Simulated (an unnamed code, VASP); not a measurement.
## Two plane-wave programs on CuCl2

Contents of INCAR:

```
ALGO     = Normal         # electronic algorithm
EDIFF    = 1E-7           # SCF threshold, eV
ENCUT    = 520            # plane-wave cutoff, eV
GGA      = PS             # functional
ISIF     = 2              # what is computed and relaxed
ISMEAR   = -1             # smearing method
LASPH    = True           # aspherical terms in the spheres
LCHARG   = False          # write CHGCAR
LREAL    = False          # projectors in reciprocal space
LWAVE    = False          # write WAVECAR
NBANDS   = 20             # bands
NELM     = 60             # most SCF steps
PREC     = Accurate       # precision mode
SIGMA    = 0.05           # smearing width, eV
```

The input KPOINTS:

```
k-points
0
Gamma
  6 6 6
```

File POSCAR:

```
CuCl2
1.0
    4.4283639832      0.0000000000      0.0000000000
    0.0000000000      4.4283639832      0.0000000000
    0.0000000000      0.0000000000      4.2295706966
Cu Cl
1 2
Direct
    0.0000000000      0.0000000000      0.0000000000
    0.0000000000      0.5000000000      0.0000000000
    0.5000000000      0.0000000000      0.0000000000
```

The input input.yaml:

```yaml
crystal:
  lattice:
    - [4.4283639832, 0.0, 0.0]
    - [0.0, 4.4283639832, 0.0]
    - [0.0, 0.0, 4.2295706966]
  atoms:
    - { symbol: Cu, position: [0.0, 0.0, 0.0] }
    - { symbol: Cl, position: [0.0, 0.5, 0.0] }
    - { symbol: Cl, position: [0.5, 0.0, 0.0] }
hamiltonian:
  xc: pbesol
  pseudopotentials: { kind: paw }
kpoints:
  mp_grid: { grid: [6, 6, 6] }
scf:
  occupations: { method: fermi_dirac, width: 0.05 }
output:
  forces: true
  stress: true
  eigenvalues: true
```

Change from the starting cell: volume scaled by 0.94.

Alike in both runs: task single point; functional PBEsol; k mesh 6 × 6 × 6; occupations fermi-dirac, width 0.05 eV; no spin polarisation.

|  | VASP | unnamed code |
| --- | --- | --- |
| version | VASP 6.6.1 | unnamed code |
| potentials or method | VASP PAW PBE potentials, release 64 (Cu, Cl) | unnamed-code PAW |
| plane-wave cutoff (eV) | 520 | 420 |
| valence electrons in the cell | 25 | 33 |

|  | VASP | unnamed code | unnamed code less VASP |
| --- | --- | --- | --- |
| gap on the k mesh at the Fermi level (eV) | none | none | - |
| pressure (GPa) | 0.7 | 0.7 | -0.05 |
| largest component of the traceless stress (GPa) | 0.69 | 0.60 | -0.092 |

A gap of «none» marks a metal or a gap that the smearing closes. With one functional, cell and mesh, what is left measures potentials, basis and numerics. The two sets of potentials don't hold the same shells in valence.

Caveats: this functional lacks dispersion, which binds the layers, so the pressure and a relaxed spacing across them are unreliable; an odd number of electrons without spin polarisation forces a metal; a magnetic or distorted state may lie lower; the run has no spin polarisation; semilocal functionals often make such compounds metallic where correlation or magnetic order opens a gap, which also shifts bond lengths; the PAW data sets were made with another functional, which shifts forces and pressure a little (VASP); the PAW data sets come from PBE, with cores solved anew for the run's functional, which leaves a small shift of forces and pressure (unnamed code).

Time and hardware:

|  | VASP | unnamed code |
| --- | --- | --- |
| wall time | not given | 2.5 s |
| run on | 1 core | 1 thread |
| processor | Intel Xeon 6975P-C (Granite Rapids) | Intel Xeon at 2.3 GHz |
| launch command | `mpirun -np 1 vasp_std > vasp.out` | `dft run input.yaml --threads 1 --pin off --max-ram 3584MiB --backend cpu --events-out ev --progress --plain --runs-dir out` |

Each run was timed once on a host shared with other jobs, which can slow it. A time includes anything else that the run computed. The unnamed code was a development build. These times show the scale of the cost.
